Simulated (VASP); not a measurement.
# TePdSe (P3m1) in VASP: further runs

Runs on TePdSe. Level: r2SCAN. Tasks: single point, relaxation of cell and atoms.

Program: VASP 6.6.1. These are calculated values, not measurements. Logs are shortened: lines on timing, memory, paths and dates and some standing lists are left out, and cuts for length are marked.

**1. The cell of the first run**

Symmetry: P3m1, No. 156, trigonal system. Conventional cell: a = 3.925 Å, b = 3.925 Å, c = 5.081 Å, α = 90.00°, β = 90.00°, γ = 120.00°. Within 3.5 Å of Te (site symmetry 3m) lie 3 Pd at 2.66 Å and 6 Se at 3.31 to 3.50 Å. Within 3.4 Å of Pd (site symmetry 3m) lie 3 Se at 2.60 Å and 3 Te at 2.66 Å. Within 3.5 Å of Se (site symmetry 3m) lie 3 Pd at 2.60 Å and 6 Te at 3.31 to 3.50 Å.

**2. Single point, r2SCAN**

The input, POSCAR:

```
TePdSe
1.0
    3.9254879838      0.0000000000      0.0000000000
   -1.9627439919      3.3995723162      0.0000000000
    0.0000000000      0.0000000000      5.0806513108
Te Pd Se
1 1 1
Direct
    0.0000000000      0.0000000000      0.7335331770
    0.3333333333      0.6666666667      0.0086095465
    0.6666666667      0.3333333333      0.2578582765
```

The input, INCAR.step1:

```
PREC = Accurate
ENCUT = 550
ISMEAR = 1
SIGMA = 0.05
LREAL = F
LASPH = T
NELM = 120
NBANDS = 18
GGA = PE
ALGO = Normal
EDIFF = 1E-5
LWAVE = T
LCHARG = F
GGA_COMPAT = F
```

The input, INCAR.step2:

```
PREC = Accurate
ENCUT = 550
EDIFF = 1E-6
ISMEAR = 1
SIGMA = 0.05
LREAL = F
LASPH = T
NELM = 120
ALGO = Normal
ISIF = 2
LWAVE = F
LCHARG = F
METAGGA = R2SCAN
LMIXTAU = T
NBANDS = 18
ISTART = 1
GGA_COMPAT = F
```

The input, KPOINTS:

```
Automatic mesh
0
Gamma
  6 6 4
```

Potentials or basis: VASP PAW PBE potentials, release 64 (Te, Pd, Se).

Launch:

```console
$ cat potpaw_PBE.64/Te/POTCAR potpaw_PBE.64/Pd/POTCAR potpaw_PBE.64/Se/POTCAR > POTCAR
$ cp INCAR.step1 INCAR
$ mpirun -np 1 vasp_std > vasp.out
$ cp INCAR.step2 INCAR
$ mpirun -np 1 vasp_std > vasp.out
```

OUTCAR:

```text
PREC = Accurate
   ENCUT = 550
   EDIFF = 1E-6
   ISMEAR = 1
   LREAL = F
   LASPH = T
   NELM = 120
   ISIF = 2
   METAGGA = R2SCAN
   ISTART = 1

 ion  position               nearest neighbor table
   1  0.000  0.000  0.734-   2 2.66   2 2.66   2 2.66
   2  0.333  0.667  0.009-   3 2.60   3 2.60   3 2.60   1 2.66   1 2.66   1 2.66
   3  0.667  0.333  0.258-   2 2.60   2 2.60   2 2.60

  LATTYP: Found a hexagonal cell.
 ALAT       =     3.9254879838
 C/A-ratio  =     1.2942725419

  Lattice vectors:

 A1 = (   3.9254879838,   0.0000000000,   0.0000000000)
 A2 = (  -1.9627439919,   3.3995723162,   0.0000000000)
 A3 = (   0.0000000000,   0.0000000000,   5.0806513108)

Analysis of symmetry for initial positions (statically):
=====================================================================
 Subroutine PRICEL returns:
 Original cell was already a primitive cell.

 Routine SETGRP: Setting up the symmetry group for a
 hexagonal supercell.

 Subroutine GETGRP returns: Found  6 space group operations
 (whereof  6 operations were pure point group operations)
 out of a pool of 24 trial point group operations.

The static configuration has the point symmetry C_3v.

Analysis of symmetry for dynamics (positions and initial velocities):
=====================================================================
 Subroutine PRICEL returns:
 Original cell was already a primitive cell.

 Routine SETGRP: Setting up the symmetry group for a
 hexagonal supercell.

 Subroutine GETGRP returns: Found  6 space group operations
 (whereof  6 operations were pure point group operations)
 out of a pool of 24 trial point group operations.

The dynamic configuration has the point symmetry C_3v.

 Subroutine INISYM returns: Found  6 space group operations
 (whereof  6 operations are pure point group operations),
 and found     1 'primitive' translations

----------------------------------------------------------------------------------------

                                     Primitive cell

  volume of cell :      67.8012

  direct lattice vectors                    reciprocal lattice vectors
     3.925487984  0.000000000  0.000000000     0.254745398  0.147077324  0.000000000
    -1.962743992  3.399572316  0.000000000     0.000000000  0.294154649  0.000000000
     0.000000000  0.000000000  5.080651311     0.000000000  0.000000000  0.196825159

  length of vectors
     3.925487984  3.925487984  5.080651311     0.294154649  0.294154649  0.196825159

  position of ions in fractional coordinates (direct lattice)
     0.000000000  0.000000000  0.733533177
     0.333333333  0.666666667  0.008609546
     0.666666667  0.333333333  0.257858277

  ion indices of the primitive-cell ions
   primitive index   ion index
                 1           1
                 2           2
                 3           3

----------------------------------------------------------------------------------------

 KPOINTS: Automatic mesh

Automatic generation of k-mesh.
 Grid dimensions read from file:
 generate k-points for:    6    6    4

 Generating k-lattice:

  Cartesian coordinates                     Fractional coordinates (reciprocal lattice)
     0.042457566  0.024512887  0.000000000     0.166666667  0.000000000  0.000000000
     0.000000000  0.049025775  0.000000000     0.000000000  0.166666667  0.000000000
     0.000000000  0.000000000  0.049206290     0.000000000  0.000000000  0.250000000

  Length of vectors
     0.049025775  0.049025775  0.049206290

  Shift w.r.t. Gamma in fractional coordinates (k-lattice)
     0.000000000  0.000000000  0.000000000

 Subroutine IBZKPT returns following result:
 ===========================================

 Found     24 irreducible k-points:

 Following reciprocal coordinates:
            Coordinates               Weight
  0.000000  0.000000  0.000000      1.000000
  0.166667  0.000000  0.000000      6.000000
  0.333333  0.000000  0.000000      6.000000
  0.500000 -0.000000  0.000000      3.000000
  0.166667  0.166667  0.000000      6.000000
  0.333333  0.166667  0.000000     12.000000
[... 16 lines left out ...]
  0.333333  0.166667  0.500000     12.000000
  0.333333  0.333333  0.500000      2.000000
   k-points           NKPTS =     24   k-points in BZ     NKDIM =     24   number of bands    NBANDS=     18
   number of dos      NEDOS =    301   number of ions     NIONS =      3
   total plane-waves  NPLWV =  36000
   dimension x,y,z NGX =    30 NGY =   30 NGZ =   40
   dimension x,y,z NGXF=    60 NGYF=   60 NGZF=   80
   ions per type =               1   1   1
   NGX,Y,Z   is equivalent  to a cutoff of  12.71, 12.71, 13.09 a.u.
   NGXF,Y,Z  is equivalent  to a cutoff of  25.41, 25.41, 26.18 a.u.
 SYSTEM =  unknown system
   PREC   = accura    normal or accurate (medium, high low for compatibility)
   ISTART =      1    job   : 0-new  1-cont  2-samecut
   ICHARG =      0    charge: 1-file 2-atom 10-const
   ISPIN  =      1    spin polarized calculation?
   LNONCOLLINEAR =      F non collinear calculations
   LSORBIT =      F    spin-orbit coupling
   LASPH  =      T    aspherical Exc in radial PAW
   ENCUT  =  550.0 eV  40.42 Ry    6.36 a.u.   7.51  7.51  9.72*2*pi/ulx,y,z
   NELM   =    120;   NELMIN=  2; NELMDL=  0     # of ELM steps
   EDIFF  = 0.1E-05   stopping-criterion for ELM
   LREAL  =      F    real-space projection
   EDIFFG = 0.1E-04   stopping-criterion for IOM
   NSW    =      0    number of steps for IOM
   IBRION =     -1    ionic relax: 0-MD 1-quasi-New 2-CG
   NFREE  =      0    steps in history (QN), initial steepest desc. (CG)
   ISIF   =      2    stress and relaxation
   ISYM   =      2    0-nonsym 1-usesym 2-fastsym
   POTIM  = 0.5000    time-step for ionic-motion
   TEBEG  =    0.0;   TEEND  =   0.0 temperature during run
   PSTRESS=    0.0 pullay stress
   NELECT =      22.0000    total number of electrons
   NUPDOWN=      -1.0000    fix difference up-down
   EMIN   =  10.00;   EMAX   =-10.00  energy-range for DOS
   EFERMI =   0.00;   METHOD = LEGACY
   ISMEAR =     1;   SIGMA  =   0.05  broadening in eV -4-tet -1-fermi 0-gaus
   EFERMI_NEDOS =   21; number of points for ismear=-14 and -15
   IALGO  =     38    algorithm
   IMIX   =      4    mixing-type and parameters
     AMIX     =   0.40;   BMIX     =  1.00
     AMIX_MAG =   1.60;   BMIX_MAG =  1.00
  volume/ion in A,a.u.               =      22.60       152.52
  Fermi-wavevector in a.u.,A,eV,Ry     =   1.124959  2.125864 17.218612  1.265532
  Thomas-Fermi vector in A             =   2.261633
   LORBIT       =      0    0 simple, 1 ext, 2 COOP (PROOUT), +10 PAW based schemes
   METAGGA = R2SCAN    functional components
   LHFCALC =     F    Hartree Fock is set to
   AEXX    =    0.0000 exact exchange contribution
   IVDW    =     0    specifies the selected vdW correction
   LEPSILON=     F    determine dielectric tensor
   LRPA    =     F    only Hartree local field effects (RPA)
 non-spin polarized calculation
 Methfessel and Paxton  Order N= 1 SIGMA  =   0.05
  energy-cutoff  :      550.00
  volume of cell :       67.80
 maximum number of plane-waves:      2003
   NGX = 15   NGY = 15   NGZ = 19

 number of electron      21.9999997 magnetization

 Free energy of the ion-electron system (eV)
  ---------------------------------------------------
  ext. energy  EPLUGINS =         0.00000000
  ---------------------------------------------------
  free energy    TOTEN  =       -63.66065012 eV

  energy without entropy =      -63.65919150  energy(sigma->0) =      -63.66016391

 E-fermi :   6.9373     XC(G=0): -11.0431

 val. band max:        6.8046320557   @ k =   0.1667   0.1667   0.0000
 cond. band min:       6.9565398130   @ k =  -0.1667   0.5000   0.2500
 fundamental gap:      0.1519077573
 Fermi energy:         6.9373111942

 k-point     1 :       0.0000    0.0000    0.0000
  band No.  band energies     occupation
      1      -7.9510      2.00000
      2      -4.6963      2.00000
      3       0.4863      2.00000
      4       1.4443      2.00000
      5       1.4443      2.00000
      6       3.2622      2.00000
[... 10 lines left out ...]
     17      14.3117      0.00000
     18      17.6051      0.00000

 k-point     2 :       0.1667    0.0000    0.0000
  band No.  band energies     occupation
      1      -7.7124      2.00000
      2      -4.7772      2.00000
      3       0.8223      2.00000
      4       1.5926      2.00000
      5       1.6383      2.00000
      6       3.0113      2.00000
[... 10 lines left out ...]
     17      14.9492      0.00000
     18      15.7908      0.00000

 k-point     3 :       0.3333    0.0000    0.0000
  band No.  band energies     occupation
      1      -7.1429      2.00000
      2      -4.9578      2.00000
      3       1.4713      2.00000
      4       1.7149      2.00000
      5       1.9113      2.00000
      6       2.5128      2.00000
[... 10 lines left out ...]
     17      14.5940      0.00000
     18      15.7671      0.00000

 k-point     4 :       0.5000   -0.0000    0.0000
  band No.  band energies     occupation
      1      -6.7813      2.00000
      2      -5.0737      2.00000
      3       0.7683      2.00000
      4       2.0493      2.00000
      5       2.2909      2.00000
      6       3.3540      2.00000
[... 375 lines left out ...]
      4       1.4194      2.00000
      5       2.2817      2.00000
      6       2.6533      2.00000
[... 10 lines left out ...]
     17      15.2881      0.00000
     18      16.1589      0.00000

 k-point    23 :       0.3333    0.1667    0.5000
  band No.  band energies     occupation
      1      -6.6999      2.00000
      2      -5.0187      2.00000
      3       0.6691      2.00000
      4       1.1143      2.00000
      5       2.0928      2.00000
      6       2.9605      2.00000
[... 10 lines left out ...]
     17      15.7835      0.00000
     18      16.8532      0.00000

 k-point    24 :       0.3333    0.3333    0.5000
  band No.  band energies     occupation
      1      -6.6175      2.00000
      2      -4.8782      2.00000
      3       0.9490      2.00000
      4       1.2001      2.00000
      5       2.1599      2.00000
      6       2.8899      2.00000
[... 10 lines left out ...]
     17      15.5398      0.00000
     18      16.8291      0.00000

------------------------ aborting loop because EDIFF is reached ----------------------------------------

  FORCE on cell =-STRESS in cart. coord.  units (eV):
  Direction    XX          YY          ZZ          XY          YZ          ZX
  --------------------------------------------------------------------------------------
  -------------------------------------------------------------------------------------
  Total       -0.0091660     -0.0091660     -0.0049871      0.0000000      0.0000000     -0.0000000
  in kB       -0.2165979     -0.2165979     -0.1178478      0.0000000      0.0000000     -0.0000000
  external PRESSURE =      -0.1836812 kB  Pullay stress =       0.0000000 kB

 VOLUME and BASIS-vectors are now :
 -----------------------------------------------------------------------------
  energy-cutoff  :      550.00
  volume of cell :       67.80
      direct lattice vectors                 reciprocal lattice vectors
     3.925487984  0.000000000  0.000000000     0.254745398  0.147077324  0.000000000
    -1.962743992  3.399572316  0.000000000     0.000000000  0.294154649  0.000000000
     0.000000000  0.000000000  5.080651311     0.000000000  0.000000000  0.196825159

 POSITION                                       TOTAL-FORCE (eV/Angst)
 -----------------------------------------------------------------------------------
      0.00000      0.00000      3.72683         0.000000      0.000000     -0.005806
     -0.00000      2.26638      0.04374        -0.000000     -0.000000     -0.001901
      1.96274      1.13319      1.31009         0.000000      0.000000      0.007707
 -----------------------------------------------------------------------------------
    total drift:                               -0.000000     -0.000000     -0.000349

  FREE ENERGIE OF THE ION-ELECTRON SYSTEM (eV)
  ---------------------------------------------------
  free  energy   TOTEN  =       -63.6606501185 eV

  energy  without entropy=      -63.6591915014  energy(sigma->0) =      -63.66016391
```

It took 2.2 min on 1 thread of Intel Xeon (Emerald Rapids), shared host; peak memory 0.21 GiB.

What came out:

```
Free energy            : -63.6607 eV
Pressure               : 0.0 GPa
Largest force          : 0.008 eV/Å
Band gap on the k mesh : zero (bands 11 and 12 overlap by 1.54 eV)
```

Forces on the atoms (eV/Å):
```
Te   0.000  0.000 -0.006
Pd   0.000  0.000 -0.002
Se   0.000  0.000  0.008
```

Caveat: the PAW data sets were made with another functional, which shifts forces and pressure a little; spin-orbit coupling is left out, which moves the levels of the heavy elements.

**3. Relaxation of cell and atoms, r2SCAN**

This run uses another cell than the first one, of 22.39 Å³/atom.

The input, POSCAR:

```
TePdSe
1.0
    3.9274420000      0.0000000000      0.0000000000
   -1.9637210000      3.4012650000      0.0000000000
    0.0000000000      0.0000000000      5.0288940000
Te Pd Se
1 1 1
Direct
    0.0000000000      0.0000000000      0.7305490000
    0.3333333333      0.6666666667      0.0089110000
    0.6666666667      0.3333333333      0.2605410000
```

The input, INCAR.step1:

```
ALGO = Normal
EDIFF = 1E-5
EDIFFG = -0.005
ENCUT = 550
GGA = PE
GGA_COMPAT = F
IBRION = 2
ISIF = 3
ISMEAR = 1
LASPH = T
LCHARG = F
LREAL = F
LWAVE = T
NELM = 120
NELMIN = 4
NSW = 100
PREC = Accurate
SIGMA = 0.05
```

The input, INCAR.step2:

```
ALGO = Normal
EDIFF = 1E-7
EDIFFG = -0.03
ENCUT = 550
GGA_COMPAT = F
IBRION = 2
ISIF = 3
ISMEAR = 1
ISTART = 1
LASPH = T
LCHARG = F
LMIXTAU = T
LREAL = F
LWAVE = F
METAGGA = R2SCAN
NELM = 120
NELMIN = 4
NSW = 50
PREC = Accurate
SIGMA = 0.05
```

The input, KPOINTS:

```
k-points
0
Gamma
  6 6 4
```

Potentials or basis: VASP PAW PBE potentials, release 64 (Te, Pd, Se).

Launch:

```console
$ cat potpaw_PBE.64/Te/POTCAR potpaw_PBE.64/Pd/POTCAR potpaw_PBE.64/Se/POTCAR > POTCAR
$ cp INCAR.step1 INCAR
$ mpirun -np 1 vasp_std > vasp.out
$ cp INCAR.step2 INCAR
$ mpirun -np 1 vasp_std > vasp.out
```

Wall time 14 min (1 thread of Intel Xeon 8481C, shared host); peak memory 0.22 GiB.

The run converged. Its results:

- Free energy: -63.6605 eV
- Relaxed volume: 22.58 Å³/atom
- Relaxed cell: a = 3.926 Å, b = 3.926 Å, c = 5.077 Å, α = 90.00°, β = 90.00°, γ = 120.00°
- Space group after relaxing (to 0.1 Å): P3m1 (No. 156)
- Energy gained by relaxing: 0.4 meV/atom
- Ionic steps: 10
- Pressure after relaxing: 0.0 GPa
- Band gap on the k mesh: zero (bands 11 and 12 overlap by 1.53 eV)

Step by step:
| step | energy change (eV) | largest force (eV/Å) | pressure (GPa) | volume (Å³) |
| --- | --- | --- | --- | --- |
| 1 | 0.0000 | 0.0590 | 0.17 | 67.18 |
| 2 | -0.0004 | 0.0549 | -0.06 | 67.41 |
| 3 | -0.0005 | 0.0628 | -0.30 | 67.67 |
| 4 | -0.0005 | 0.0572 | -0.22 | 67.59 |
| 5 | -0.0008 | 0.0481 | -0.14 | 67.60 |
| 6 | -0.0010 | 0.0367 | -0.04 | 67.61 |
| 7 | -0.0009 | 0.0674 | 0.18 | 67.62 |
| 8 | -0.0010 | 0.0479 | 0.05 | 67.61 |
| 9 | -0.0011 | 0.0344 | 0.03 | 67.65 |
| 10 | -0.0012 | 0.0019 | -0.01 | 67.75 |

Final structure:
```cif
data_structure
_symmetry_space_group_name_H-M 'P 1'
_symmetry_Int_Tables_number 1
_cell_length_a 3.9255
_cell_length_b 3.9255
_cell_length_c 5.0767
_cell_angle_alpha 90.000
_cell_angle_beta 90.000
_cell_angle_gamma 120.000
_cell_volume 67.75
loop_
_atom_site_label
_atom_site_type_symbol
_atom_site_fract_x
_atom_site_fract_y
_atom_site_fract_z
_atom_site_occupancy
Te1 Te 0.00000 0.00000 0.73328 1
Pd1 Pd 0.33333 0.66667 0.00855 1
Se1 Se 0.66667 0.33333 0.25817 1
```

Levels at points of the mesh, in eV from the Fermi level:
```
           k point  band 7  band 8  band 9  band 10  band 11  band 12  band 13  band 14  band 15
(0.00, 0.00, 0.00)   -3.67   -2.52   -0.55    -0.55     0.87     0.87     1.34     3.74     5.81
(0.50, 0.00, 0.00)   -3.49   -3.45   -3.26    -3.13    -2.54     0.14     2.11     4.75     6.63
(0.00, 0.00, 0.50)   -3.70   -2.45   -1.23    -1.23    -1.17     1.88     1.88     5.47     6.58
(0.50, 0.00, 0.50)   -3.43   -3.39   -3.03    -2.17    -0.67     0.27     1.23     5.30     5.52
```

Caveat: the PAW data sets were made with another functional, which shifts forces and pressure a little; spin-orbit coupling is left out, which moves the levels of the heavy elements.

The gap in the log of VASP goes by the Fermi energy; the results here count the filled bands.